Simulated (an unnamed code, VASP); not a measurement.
# MgNi3C in two plane-wave programs, part 2 of 3

One calculation is typed for both programs; each brings its own data sets and cutoff. How far apart do they land?  The cell comes out of the VASP series on this material, whose earlier steps may have relaxed, scaled or displaced it; both programs get it as it stands.

VASP 6.6.1 and the unnamed code.

So far: Set-up; the unnamed code: relaxation of cell and atoms, LDA.

## 3. VASP: relaxation of cell and atoms, LDA

Level of this step: LDA, spin-polarised from a ferrimagnetic start; plane waves and PAW (Ni, Mg, C) (VASP).

The same cell, functional (in two slightly different forms), mesh and smearing now go to VASP, with its own data sets and cutoff.

Lines of VASP's logs that name or quote its potential files are left out.

File INCAR:

```
SYSTEM = MgNi3C
PREC = Accurate
ENCUT = 520
EDIFF = 1E-06
NELM = 100
ISMEAR = 1
SIGMA = 0.15
LREAL = .FALSE.
ALGO = Normal
GGA = CA
NBANDS = 26
ISPIN = 2
MAGMOM = 1 -1 1 0 0
LMAXMIX = 4
LORBIT = 11
LWAVE = .FALSE.
LCHARG = .FALSE.
KPAR = 4
IBRION = 2
NSW = 50
ISIF = 3
EDIFFG = -0.004
```

File POSCAR:

```
MgNi3C
1.0
    3.7313967603      0.0000000000      0.0000000000
    0.0000000000      3.7314189952      0.0000000000
    0.0000000000      0.0000000000      3.7313967603
Ni Mg C
3 1 1
Direct
    0.5000000000      0.5000000000      0.0000000000
    0.5000000000      0.0000000000      0.5000000000
    0.0000000000      0.5000000000      0.5000000000
    0.0000000000      0.0000000000      0.0000000000
    0.5000000000      0.5000000000      0.5000000000
```

File KPOINTS:

```
Automatic mesh
0
Gamma
10 10 10
0 0 0
```

PAW data sets: Ni, Mg and C (LDA family, release 64).

On the command line:

```
$ mpirun -np 4 vasp_std
```

Numbers of over 12 decimals in the logs are rounded to 6 here.

The program printed:

```text
[banner, memory and clock lines left out]
running    4 mpi-ranks, on    1 nodes
 distrk:  each k-point on    1 cores,    4 groups
 distr:  one band on    1 cores,    1 groups

 POSCAR found type information on POSCAR NiMgC
 POSCAR found :  3 types and       5 ions
 LDA part: xc-table for (Slater(with rela. corr.)+CA(PZ))
 , standard interpolation
 POSCAR, INCAR and KPOINTS ok, starting setup
 FFT: planning ... GRIDC
 FFT: planning ... GRID_SOFT
 FFT: planning ... GRID
 WAVECAR not read
 entering main loop
       N       E                     dE             d eps       ncg     rms          rms(c)
DAV:   1     0.228146846696E+03    0.22815E+03   -0.16375E+04 13440   0.176E+03
DAV:   2    -0.189562003142E+02   -0.24710E+03   -0.23449E+03 13206   0.337E+02
DAV:   3    -0.379892280588E+02   -0.19033E+02   -0.18255E+02 14846   0.114E+02
DAV:   4    -0.386587733377E+02   -0.66955E+00   -0.66359E+00 14584   0.203E+01
DAV:   5    -0.386746160732E+02   -0.15843E-01   -0.15838E-01 14798   0.294E+00    0.260E+01
DAV:   6    -0.381107388589E+02    0.56388E+00   -0.49908E+01 16434   0.128E+02    0.214E+01
DAV:   7    -0.329697116040E+02    0.51410E+01   -0.18937E+01 15602   0.867E+01    0.634E+00
DAV:   8    -0.339581707764E+02   -0.98846E+00   -0.46464E+00 16656   0.588E+01    0.129E+01
DAV:   9    -0.328835678709E+02    0.10746E+01   -0.14419E+00 16146   0.367E+01    0.181E+00
DAV:  10    -0.328711483831E+02    0.12419E-01   -0.15345E-01 14596   0.432E+00    0.780E-01
DAV:  11    -0.328682833704E+02    0.28650E-02   -0.74467E-03 18270   0.153E+00    0.246E-01
DAV:  12    -0.328679734232E+02    0.30995E-03   -0.99182E-04 18114   0.426E-01    0.114E-01
DAV:  13    -0.328679845883E+02   -0.11165E-04   -0.25066E-04 17438   0.238E-01    0.509E-02
DAV:  14    -0.328679871033E+02   -0.25151E-05   -0.15596E-05 16376   0.549E-02    0.348E-02
DAV:  15    -0.328680009529E+02   -0.13850E-04   -0.12641E-05 16942   0.520E-02    0.299E-02
DAV:  16    -0.328680042025E+02   -0.32496E-05   -0.16858E-06  8152   0.183E-02    0.252E-02
DAV:  17    -0.328680165470E+02   -0.12344E-04   -0.11622E-05 14902   0.600E-02    0.162E-02
DAV:  18    -0.328680234442E+02   -0.68972E-05   -0.10719E-05 14896   0.514E-02    0.103E-02
DAV:  19    -0.328680269012E+02   -0.34570E-05   -0.10545E-05 14564   0.541E-02    0.419E-03
DAV:  20    -0.328680272505E+02   -0.34932E-06   -0.21094E-06  8914   0.195E-02
   1 F= -.32868027E+02 E0= -.32864445E+02  d E =-.328680E+02  mag=    -0.0005
 curvature:   0.00 expect dE= 0.000E+00 dE for cont linesearch  0.000E+00
 trial: gam= 0.00000 g(F)=  0.000E+00 g(S)=  0.143E-04 ort = 0.000E+00 (trialstep = 0.100E+01)
 search vector abs. value=  0.143E-04
 bond charge predicted
       N       E                     dE             d eps       ncg     rms          rms(c)
DAV:   1    -0.328682988424E+02   -0.27194E-03   -0.24645E-03 13718   0.787E-01    0.143E-01
DAV:   2    -0.328683053246E+02   -0.64822E-05   -0.25404E-03 14338   0.942E-01    0.124E-01
DAV:   3    -0.328680359563E+02    0.26937E-03   -0.77334E-04 14332   0.534E-01    0.268E-02
DAV:   4    -0.328680424342E+02   -0.64779E-05   -0.48263E-05 18314   0.178E-01    0.482E-02
DAV:   5    -0.328680293462E+02    0.13088E-04   -0.25596E-05 15100   0.151E-01    0.111E-02
DAV:   6    -0.328680277035E+02    0.16427E-05   -0.19666E-06  9244   0.227E-02    0.176E-03
DAV:   7    -0.328680277105E+02   -0.70290E-08   -0.47284E-07  6760   0.953E-03
   2 F= -.32868028E+02 E0= -.32864446E+02  d E =-.460030E-06  mag=    -0.0002
 trial-energy change:   -0.000000  1 .order   -0.000003   -0.000014    0.000008
 step:   0.6494(harm=  0.6494)  dis= 0.00000  next Energy=   -32.868032 (dE=-0.465E-05)
 reached required accuracy - stopping structural energy minimisation
```

From OUTCAR (step 3):

```text
ion  position               nearest neighbor table
   1  0.500  0.500  0.000-   5 1.87   5 1.87   3 2.64   3 2.64   3 2.64   3 2.64   2 2.64   2 2.64
                             4 2.64   2 2.64   2 2.64   4 2.64   4 2.64   4 2.64
   2  0.500  0.000  0.500-   5 1.87   5 1.87   4 2.64   4 2.64   4 2.64   4 2.64   1 2.64   3 2.64
                             3 2.64   1 2.64   3 2.64   1 2.64   1 2.64   3 2.64
   3  0.000  0.500  0.500-   5 1.87   5 1.87   1 2.64   1 2.64   1 2.64   1 2.64   2 2.64   4 2.64
                             4 2.64   2 2.64   2 2.64   4 2.64   4 2.64   2 2.64
   4  0.000  0.000  0.000-   2 2.64   2 2.64   2 2.64   2 2.64   3 2.64   1 2.64   3 2.64   3 2.64
                             1 2.64   3 2.64   1 2.64   1 2.64
   5  0.500  0.500  0.500-   1 1.87   3 1.87   1 1.87   3 1.87   2 1.87   2 1.87

  LATTYP: Found a simple cubic cell.
 ALAT       =     3.7313967603

 Subroutine GETGRP returns: Found 48 space group operations
 (whereof 48 operations were pure point group operations)

The static configuration has the point symmetry O_h .

 Found    126 irreducible k-points:

   k-points           NKPTS =    126   k-points in BZ     NKDIM =    126   number of bands    NBANDS=     26

   dimension x,y,z NGX =    28 NGY =   28 NGZ =   28
   dimension x,y,z NGXF=    56 NGYF=   56 NGZF=   56

   ENCUT  =  520.0 eV  38.22 Ry    6.18 a.u.   6.94  6.94  6.94*2*pi/ulx,y,z

   NELECT =      36.0000    total number of electrons

 k-points in reciprocal lattice and weights: Automatic mesh
   0.00000000  0.00000000  0.00000000       0.001
   0.10000000  0.00000000  0.00000000       0.004
   0.00000000  0.10000000  0.00000000       0.002
   0.20000000  0.00000000  0.00000000       0.004
   0.00000000  0.20000000  0.00000000       0.002
   0.30000000  0.00000000  0.00000000       0.004
   0.00000000  0.30000000  0.00000000       0.002
   0.40000000  0.00000000  0.00000000       0.004
   0.00000000  0.40000000  0.00000000       0.002
[...]
0.50000000  0.40000000  0.50000000       0.002
   0.50000000  0.50000000  0.50000000       0.001

 average (electrostatic) potential at core
       1 -83.1453       2 -83.1453       3 -83.1453       4 -32.5067       5 -51.4440

 E-fermi :   8.1807

 spin component 1
 k-point     1 :       0.0000    0.0000    0.0000
  band No.  band energies     occupation
    ...
     15       6.6971      1.00000
     16       7.3946      1.00000
     17       7.3946      1.00000
     18       7.3946      1.00000
     19       7.6852      1.00002
     20      11.8522      0.00000
     21      13.5290      0.00000
     22      13.5292      0.00000
     23      13.6755      0.00000
     24      13.6757      0.00000
    ...

 k-point     2 :       0.1000    0.0000    0.0000
  band No.  band energies     occupation
    ...
     15       6.7047      1.00000
     16       7.3947      1.00000
     17       7.4687      1.00000
     18       7.4687      1.00000
     19       7.6480      1.00000
     20      11.9190      0.00000
     21      12.8862      0.00000
     22      13.5657      0.00000
     23      13.7301      0.00000
     24      13.7303      0.00000
    ...

 k-point     3 :       0.0000    0.1000    0.0000
  band No.  band energies     occupation
    ...
     15       6.7047      1.00000
     16       7.3947      1.00000
     17       7.4687      1.00000
     18       7.4687      1.00000
     19       7.6480      1.00000
     20      11.9190      0.00000
     21      12.8861      0.00000
     22      13.5658      0.00000
     23      13.7303      0.00000
     24      13.7303      0.00000
    ...

 k-point     4 :       0.2000    0.0000    0.0000
  band No.  band energies     occupation
    ...
     15       6.7126      1.00000
     16       7.3949      1.00000
     17       7.5385      1.00000
     18       7.6842      1.00001
     19       7.6842      1.00001
     20      12.0621      0.00000
     21      12.4663      0.00000
     22      13.6802      0.00000
     23      13.8699      0.00000
     24      13.8701      0.00000
    ...

 k-point     5 :       0.0000    0.2000    0.0000
  band No.  band energies     occupation
    ...
     15       6.7126      1.00000
     16       7.3949      1.00000
     17       7.5385      1.00000
     18       7.6842      1.00001
     19       7.6842      1.00001
     20      12.0622      0.00000
     21      12.4663      0.00000
     22      13.6803      0.00000
     23      13.8701      0.00000
     24      13.8701      0.00000
    ...

 k-point     6 :       0.3000    0.0000    0.0000
  band No.  band energies     occupation
    ...
     15       6.7085      1.00000
     16       7.3695      1.00000
     17       7.3951      1.00000
     18       7.9826      1.03421
     19       7.9826      1.03422
     20      12.0632      0.00000
     21      12.4094      0.00000
     22      13.8824      0.00000
     23      14.0300      0.00000
     24      14.0301      0.00000
    ...

  Total       -0.0114285     -0.0131335     -0.0114285     -0.0000000     -0.0000000      0.0000000
  in kB       -0.3522101     -0.4047564     -0.3522101     -0.0000000     -0.0000000      0.0000000
  external PRESSURE =      -0.3697255 kB  Pullay stress =       0.0000000 kB

  energy-cutoff  :      520.00
  volume of cell :       51.99
      direct lattice vectors                 reciprocal lattice vectors
     3.732187834 -0.000000000 -0.000000000     0.267939355  0.000000000 -0.000000000
    -0.000000000  3.732238737 -0.000000000     0.000000000  0.267935700  0.000000000
     0.000000000 -0.000000000  3.732187834     0.000000000  0.000000000  0.267939355

 POSITION                                       TOTAL-FORCE (eV/Angst)
 -----------------------------------------------------------------------------------
      1.86609      1.86612     -0.00000        -0.000000      0.000000      0.000000
      1.86609     -0.00000      1.86609         0.000000     -0.000000      0.000000
      0.00000      1.86612      1.86609        -0.000000     -0.000000      0.000000
      0.00000      0.00000      0.00000         0.000000      0.000000      0.000000
      1.86609      1.86612      1.86609         0.000000      0.000000      0.000000
 -----------------------------------------------------------------------------------
    total drift:                                0.000000      0.000000      0.000000

  FREE ENERGIE OF THE ION-ELECTRON SYSTEM (eV)
  ---------------------------------------------------
  free  energy   TOTEN  =       -32.8680277105 eV

  energy  without entropy=      -32.8572829572  energy(sigma->0) =      -32.86444613

 reached required accuracy - stopping structural energy minimisation

 total charge
# of ion       s       p       d       tot
------------------------------------------
    1        0.497   0.634   8.500   9.631
    2        0.497   0.634   8.500   9.631
    3        0.497   0.634   8.500   9.631
    4        0.202   0.191   0.041   0.434
    5        0.873   1.565   0.000   2.438
--------------------------------------------------
tot          2.567   3.658  25.541  31.766

 magnetization (x)
# of ion       s       p       d       tot
------------------------------------------
    1       -0.000  -0.000  -0.000  -0.000
    2       -0.000  -0.000  -0.000  -0.000
    3       -0.000  -0.000  -0.000  -0.000
    4        0.000  -0.000   0.000  -0.000
    5       -0.000  -0.000   0.000  -0.000
--------------------------------------------------
tot         -0.000  -0.000  -0.000  -0.000

[... 6 further parts left out ...]
```

The moments of the start collapse, so the state is non-magnetic; other starts or orders were not tried. The run keeps the 16 symmetry operations of its start, so it cannot find a distortion of lower symmetry.

## 4. Comparison

Known differences besides the PAW data sets themselves: the two LDA forms differ slightly; both relaxations stop at a tolerance, which leaves soft axes loose, and VASP keeps its plane-wave basis; the data sets hold 68 valence electrons in the unnamed code (default PAW (the set named soft_2) files) and 36 in VASP; the cutoff is 420 eV in the unnamed code and 520 eV in VASP; the unnamed code makes its cores anew for this functional, VASP keeps those of its LDA data sets; the unnamed code adds a Pulay correction to the stress that steers its cell, VASP none. Total energies have different zeros and are not compared.

Both answers:

| quantity | unnamed code | VASP | difference |
| --- | --- | --- | --- |
| volume (Å³) | 52.00 | 51.99 | +0.02 % |
| edge a after relaxation, in the typed setting (Å) | 3.732 | 3.732 | +0.01 % |

The walks stopped with 0.00 GPa left in the unnamed code and -0.04 GPa in VASP; each walk ends within a tolerance, so the volume difference is uncertain by about these residues over the bulk modulus, most in soft cells.

(Part 2 of 3 ends here.)

[Lines on the potential files, build, host, timing and source positions are cut from VASP's logs without a mark.]

[Logs are printed without paths, hosts, clocks, repeated set-up lines and the standing remarks that a program may print on its own settings, such as how far it seeks lower states.]

[Hosts, paths, dates, database ids (printed as entryN), source tags and the programs' standing remarks are cut or masked in the printed files.]
